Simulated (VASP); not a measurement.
# Sb2Os (P1) in VASP: single point with r2SCAN

Aim: the single point of Sb2Os with r2SCAN.

Everything below comes from runs of VASP 6.6.1. Logs are shortened: lines on timing, memory, paths and dates and some standing lists are left out, and cuts for length are marked.

## (1) The cell of the first run

The typed cell holds 6 atoms: a = 5.938 Å, b = 6.696 Å, c = 3.204 Å, α = 90.00°, β = 90.00°, γ = 90.00°.

## (2) Single point, r2SCAN (atoms moved at random, drawn with an rms of 0.02 Å)

POSCAR reads:

```
Sb2Os
1.0
    5.9381000000      0.0000000000      0.0000000000
    0.0000000000      6.6961000000      0.0000000000
    0.0000000000      0.0000000000      3.2044000000
Os Sb
2 4
Direct
    0.5030420000      0.4990060000      0.5040490000
    0.9997950000      0.9981070000      0.9977070000
    0.3181960000      0.8576980000      0.4986300000
    0.6817670000      0.1430840000      0.4986430000
    0.8226260000      0.6399840000      0.0034730000
    0.1796980000      0.3611630000      0.0038460000
```

INCAR.step1 reads:

```
ALGO = Normal
EDIFF = 1E-4
ENCUT = 520
GGA = PE
ISMEAR = -1
LASPH = True
LCHARG = False
LREAL = False
LWAVE = True
NBANDS = 27
NELM = 100
PREC = Accurate
SIGMA = 0.1
```

INCAR.step2 reads:

```
ALGO = Normal
EDIFF = 1E-7
ENCUT = 520
ISIF = 2
ISMEAR = -1
ISTART = 1
LASPH = True
LCHARG = True
LELF = True
LMIXTAU = True
LREAL = False
LVHAR = True
LWAVE = False
METAGGA = R2SCAN
NBANDS = 27
NELM = 100
PREC = Accurate
SIGMA = 0.1
```

KPOINTS reads:

```
k-points
0
Gamma
  4 3 6
```

Potentials or basis: VASP PAW PBE potentials, release 64 (Os, Sb).

Launch:

```
cat potpaw_PBE.64/Os/POTCAR potpaw_PBE.64/Sb/POTCAR > POTCAR
cp INCAR.step1 INCAR
mpirun -np 1 vasp_std > vasp.out
cp INCAR.step2 INCAR
mpirun -np 1 vasp_std > vasp.out
```

OUTCAR:

```text
EDIFF = 1E-7
   ENCUT = 520
   ISIF = 2
   ISMEAR = -1
   ISTART = 1
   LASPH = True
   LREAL = False
   METAGGA = R2SCAN
   NELM = 100
   PREC = Accurate

 ion  position               nearest neighbor table
   1  0.503  0.499  0.504-   4 2.61   3 2.64   5 2.66   5 2.66   6 2.67   6 2.67
   2  1.000  0.998  0.998-   5 2.62   3 2.65   3 2.65   6 2.66   4 2.66   4 2.66
   3  0.318  0.858  0.499-   1 2.64   2 2.65   2 2.65   4 2.88   5 3.65   5 3.66   5 3.69   5 3.70
                             6 3.77
   4  0.682  0.143  0.499-   1 2.61   2 2.66   2 2.66   3 2.88   6 3.66   6 3.67   6 3.68   6 3.69
                             5 3.78
   5  0.823  0.640  0.003-   2 2.62   1 2.66   1 2.66   6 2.83   3 3.65   3 3.66   3 3.69   3 3.70
                             4 3.78
   6  0.180  0.361  0.004-   2 2.66   1 2.67   1 2.67   5 2.83   4 3.66   4 3.67   4 3.68   4 3.69
                             3 3.77

  LATTYP: Found a simple orthorhombic cell.
 ALAT       =     3.2044000000
 B/A-ratio  =     1.8531082262
 C/A-ratio  =     2.0896579703

  Lattice vectors:

 A1 = (   0.0000000000,   0.0000000000,   3.2044000000)
 A2 = (   5.9381000000,   0.0000000000,   0.0000000000)
 A3 = (   0.0000000000,   6.6961000000,   0.0000000000)

Analysis of symmetry for initial positions (statically):
=====================================================================
 Subroutine PRICEL returns:
 Original cell was already a primitive cell.

 Routine SETGRP: Setting up the symmetry group for a
 simple orthorhombic supercell.

 Subroutine GETGRP returns: Found  1 space group operations
 (whereof  1 operations were pure point group operations)
 out of a pool of  8 trial point group operations.

The static configuration has the point symmetry C_1 .

Analysis of symmetry for dynamics (positions and initial velocities):
=====================================================================
 Subroutine PRICEL returns:
 Original cell was already a primitive cell.

 Routine SETGRP: Setting up the symmetry group for a
 simple orthorhombic supercell.

 Subroutine GETGRP returns: Found  1 space group operations
 (whereof  1 operations were pure point group operations)
 out of a pool of  8 trial point group operations.

The dynamic configuration has the point symmetry C_1 .

 Subroutine INISYM returns: Found  1 space group operations
 (whereof  1 operations are pure point group operations),
 and found     1 'primitive' translations

----------------------------------------------------------------------------------------

                                     Primitive cell

  volume of cell :     127.4137

  direct lattice vectors                    reciprocal lattice vectors
     5.938100000  0.000000000  0.000000000     0.168404035  0.000000000  0.000000000
     0.000000000  6.696100000  0.000000000     0.000000000  0.149340661  0.000000000
     0.000000000  0.000000000  3.204400000     0.000000000  0.000000000  0.312070903

  length of vectors
     5.938100000  6.696100000  3.204400000     0.168404035  0.149340661  0.312070903

  position of ions in fractional coordinates (direct lattice)
     0.503042000  0.499006000  0.504049000
     0.999795000  0.998107000  0.997707000
     0.318196000  0.857698000  0.498630000
     0.681767000  0.143084000  0.498643000
     0.822626000  0.639984000  0.003473000
     0.179698000  0.361163000  0.003846000

  ion indices of the primitive-cell ions
   primitive index   ion index
                 1           1
                 2           2
                 3           3
                 4           4
                 5           5
                 6           6

----------------------------------------------------------------------------------------

 KPOINTS: k-points

Automatic generation of k-mesh.
 Grid dimensions read from file:
 generate k-points for:    4    3    6

 Generating k-lattice:

  Cartesian coordinates                     Fractional coordinates (reciprocal lattice)
     0.042101009  0.000000000  0.000000000     0.250000000  0.000000000  0.000000000
     0.000000000  0.049780220  0.000000000     0.000000000  0.333333333  0.000000000
     0.000000000  0.000000000  0.052011817     0.000000000  0.000000000  0.166666667

  Length of vectors
     0.042101009  0.049780220  0.052011817

  Shift w.r.t. Gamma in fractional coordinates (k-lattice)
     0.000000000  0.000000000  0.000000000

 Subroutine IBZKPT returns following result:
 ===========================================

 Found     38 irreducible k-points:

 Following reciprocal coordinates:
            Coordinates               Weight
  0.000000  0.000000  0.000000      1.000000
  0.250000  0.000000  0.000000      2.000000
  0.500000  0.000000  0.000000      1.000000
  0.000000  0.333333  0.000000      2.000000
  0.250000  0.333333  0.000000      2.000000
  0.250000 -0.333333  0.000000      2.000000
[... 16 lines left out ...]
  0.500000  0.000000  0.333333      2.000000
  0.000000  0.333333  0.333333      2.000000
 [... further k-points ...]
   k-points           NKPTS =     38   k-points in BZ     NKDIM =     38   number of bands    NBANDS=     27
   number of dos      NEDOS =    301   number of ions     NIONS =      6
   total plane-waves  NPLWV =  57600
   dimension x,y,z NGX =    48 NGY =   50 NGZ =   24
   dimension x,y,z NGXF=    96 NGYF=  100 NGZF=   48
   ions per type =               2   4
   NGX,Y,Z   is equivalent  to a cutoff of  13.44, 12.41, 12.45 a.u.
   NGXF,Y,Z  is equivalent  to a cutoff of  26.88, 24.83, 24.90 a.u.
 SYSTEM =  unknown system
   PREC   = accura    normal or accurate (medium, high low for compatibility)
   ISTART =      1    job   : 0-new  1-cont  2-samecut
   ICHARG =      0    charge: 1-file 2-atom 10-const
   ISPIN  =      1    spin polarized calculation?
   LNONCOLLINEAR =      F non collinear calculations
   LSORBIT =      F    spin-orbit coupling
   LASPH  =      T    aspherical Exc in radial PAW
   ENCUT  =  520.0 eV  38.22 Ry    6.18 a.u.  11.04 12.45  5.96*2*pi/ulx,y,z
   NELM   =    100;   NELMIN=  2; NELMDL=  0     # of ELM steps
   EDIFF  = 0.1E-06   stopping-criterion for ELM
   LREAL  =      F    real-space projection
   EDIFFG = 0.1E-05   stopping-criterion for IOM
   NSW    =      0    number of steps for IOM
   IBRION =     -1    ionic relax: 0-MD 1-quasi-New 2-CG
   NFREE  =      0    steps in history (QN), initial steepest desc. (CG)
   ISIF   =      2    stress and relaxation
   ISYM   =      2    0-nonsym 1-usesym 2-fastsym
   POTIM  = 0.5000    time-step for ionic-motion
   TEBEG  =    0.0;   TEEND  =   0.0 temperature during run
   PSTRESS=    0.0 pullay stress
   NELECT =      36.0000    total number of electrons
   NUPDOWN=      -1.0000    fix difference up-down
   EMIN   =  10.00;   EMAX   =-10.00  energy-range for DOS
   EFERMI =   0.00;   METHOD = LEGACY
   ISMEAR =    -1;   SIGMA  =   0.10  broadening in eV -4-tet -1-fermi 0-gaus
   EFERMI_NEDOS =   21; number of points for ismear=-14 and -15
   IALGO  =     38    algorithm
   IMIX   =      4    mixing-type and parameters
     AMIX     =   0.40;   BMIX     =  1.00
     AMIX_MAG =   1.60;   BMIX_MAG =  1.00
  volume/ion in A,a.u.               =      21.24       143.31
  Fermi-wavevector in a.u.,A,eV,Ry     =   1.074246  2.030030 15.701174  1.154004
  Thomas-Fermi vector in A             =   2.210068
   LORBIT       =      0    0 simple, 1 ext, 2 COOP (PROOUT), +10 PAW based schemes
   METAGGA = R2SCAN    functional components
   LHFCALC =     F    Hartree Fock is set to
   AEXX    =    0.0000 exact exchange contribution
   IVDW    =     0    specifies the selected vdW correction
   LEPSILON=     F    determine dielectric tensor
   LRPA    =     F    only Hartree local field effects (RPA)
 non-spin polarized calculation
  energy-cutoff  :      520.00
  volume of cell :      127.41
 maximum number of plane-waves:      3450
 NGX is ok and might be reduce to    48
   NGX = 23   NGY = 25   NGZ = 11

 number of electron      36.0000000 magnetization

 Free energy of the ion-electron system (eV)
  ---------------------------------------------------
  ext. energy  EPLUGINS =         0.00000000
  ---------------------------------------------------
  free energy    TOTEN  =      -209.24786922 eV

  energy without entropy =     -209.24357749  energy(sigma->0) =     -209.24572336

 E-fermi :   8.9240     XC(G=0): -11.9269

 val. band max:        8.4708346187   @ k =   0.0000  -0.3333   0.1667
 cond. band min:       9.2640777562   @ k =   0.0000   0.0000   0.3333
 fundamental gap:      0.7932431375
 Fermi energy:         8.9239848688

 k-point     1 :       0.0000    0.0000    0.0000
  band No.  band energies     occupation
      1      -4.5781      2.00000
      2      -2.2687      2.00000
      3      -1.1289      2.00000
      4      -0.6777      2.00000
      5       1.8111      2.00000
      6       2.9392      2.00000
[... 19 lines left out ...]
     26      16.0216      0.00000
     27      16.3646      0.00000

 k-point     2 :       0.2500    0.0000    0.0000
  band No.  band energies     occupation
      1      -4.2793      2.00000
      2      -2.3728      2.00000
      3      -1.4804      2.00000
      4      -1.1713      2.00000
      5       2.5447      2.00000
      6       3.1478      2.00000
[... 19 lines left out ...]
     26      15.0474      0.00000
     27      15.3651      0.00000

 k-point     3 :       0.5000    0.0000    0.0000
  band No.  band energies     occupation
      1      -3.4860      2.00000
      2      -3.3489      2.00000
      3      -1.4125      2.00000
      4      -1.3875      2.00000
      5       2.4291      2.00000
      6       2.4478      2.00000
[... 594 lines left out ...]
      1      -2.1098      2.00000
      2      -1.9709      2.00000
      3       0.0435      2.00000
      4       0.0628      2.00000
      5       3.8475      2.00000
      6       3.8603      2.00000
[... 19 lines left out ...]
     26      13.4360      0.00000
     27      15.7687      0.00000

 k-point    24 :       0.0000    0.3333    0.3333
  band No.  band energies     occupation
      1      -2.4868      2.00000
      2      -1.5294      2.00000
      3      -0.0469      2.00000
      4       0.1227      2.00000
      5       3.2473      2.00000
      6       4.0199      2.00000
[... 19 lines left out ...]
     26      13.7095      0.00000
     27      14.3072      0.00000

 [... further k-points ...]

------------------------ aborting loop because EDIFF is reached ----------------------------------------

  FORCE on cell =-STRESS in cart. coord.  units (eV):
  Direction    XX          YY          ZZ          XY          YZ          ZX
  --------------------------------------------------------------------------------------
  -------------------------------------------------------------------------------------
  Total        2.3066040      1.9185085      2.6049065     -0.5062075      0.0023181      0.0052076
  in kB       29.0046384     24.1244906     32.7556760     -6.3653608      0.0291492      0.0654840
  external PRESSURE =      28.6282684 kB  Pullay stress =       0.0000000 kB

 VOLUME and BASIS-vectors are now :
 -----------------------------------------------------------------------------
  energy-cutoff  :      520.00
  volume of cell :      127.41
      direct lattice vectors                 reciprocal lattice vectors
     5.938100000  0.000000000  0.000000000     0.168404035  0.000000000  0.000000000
     0.000000000  6.696100000  0.000000000     0.000000000  0.149340661  0.000000000
     0.000000000  0.000000000  3.204400000     0.000000000  0.000000000  0.312070903

 POSITION                                       TOTAL-FORCE (eV/Angst)
 -----------------------------------------------------------------------------------
      2.98711      3.34139      1.61517        -0.194604      0.142067     -0.088990
      5.93688      6.68342      3.19705         0.043379      0.245885      0.106138
      1.88948      5.74323      1.59781         0.200591      0.062625      0.021759
      4.04840      0.95810      1.59785        -0.017464     -0.272989      0.021799
      4.88484      4.28540      0.01113        -0.311999      0.210680     -0.026472
      1.06706      2.41838      0.01232         0.280096     -0.388268     -0.034235
 -----------------------------------------------------------------------------------
    total drift:                               -0.000046     -0.000046     -0.000029

  FREE ENERGIE OF THE ION-ELECTRON SYSTEM (eV)
  ---------------------------------------------------
  free  energy   TOTEN  =      -209.2478692242 eV

  energy  without entropy=     -209.2435774926  energy(sigma->0) =     -209.24572336
```

It took 3.1 min on 1 thread of Intel Xeon 6975P-C (Granite Rapids), shared host; peak memory 0.31 GiB.

Results:

* Free energy: -209.2479 eV
* Pressure: 2.9 GPa
* Largest force: 0.480 eV/Å
* Band gap on the k mesh: 0.79 eV, indirect (least direct gap 1.21 eV)

Forces on the atoms (eV/Å):
```
Os  -0.195  0.142 -0.089
Os   0.043  0.246  0.106
Sb   0.201  0.063  0.022
Sb  -0.017 -0.273  0.022
Sb  -0.312  0.211 -0.026
Sb   0.280 -0.388 -0.034
```

Caveat: the PAW data sets were made with another functional, which shifts forces and pressure a little; spin-orbit coupling is left out, which moves the levels of the heavy elements; an odd mesh through Γ misses points on the zone boundary, where band edges often lie.
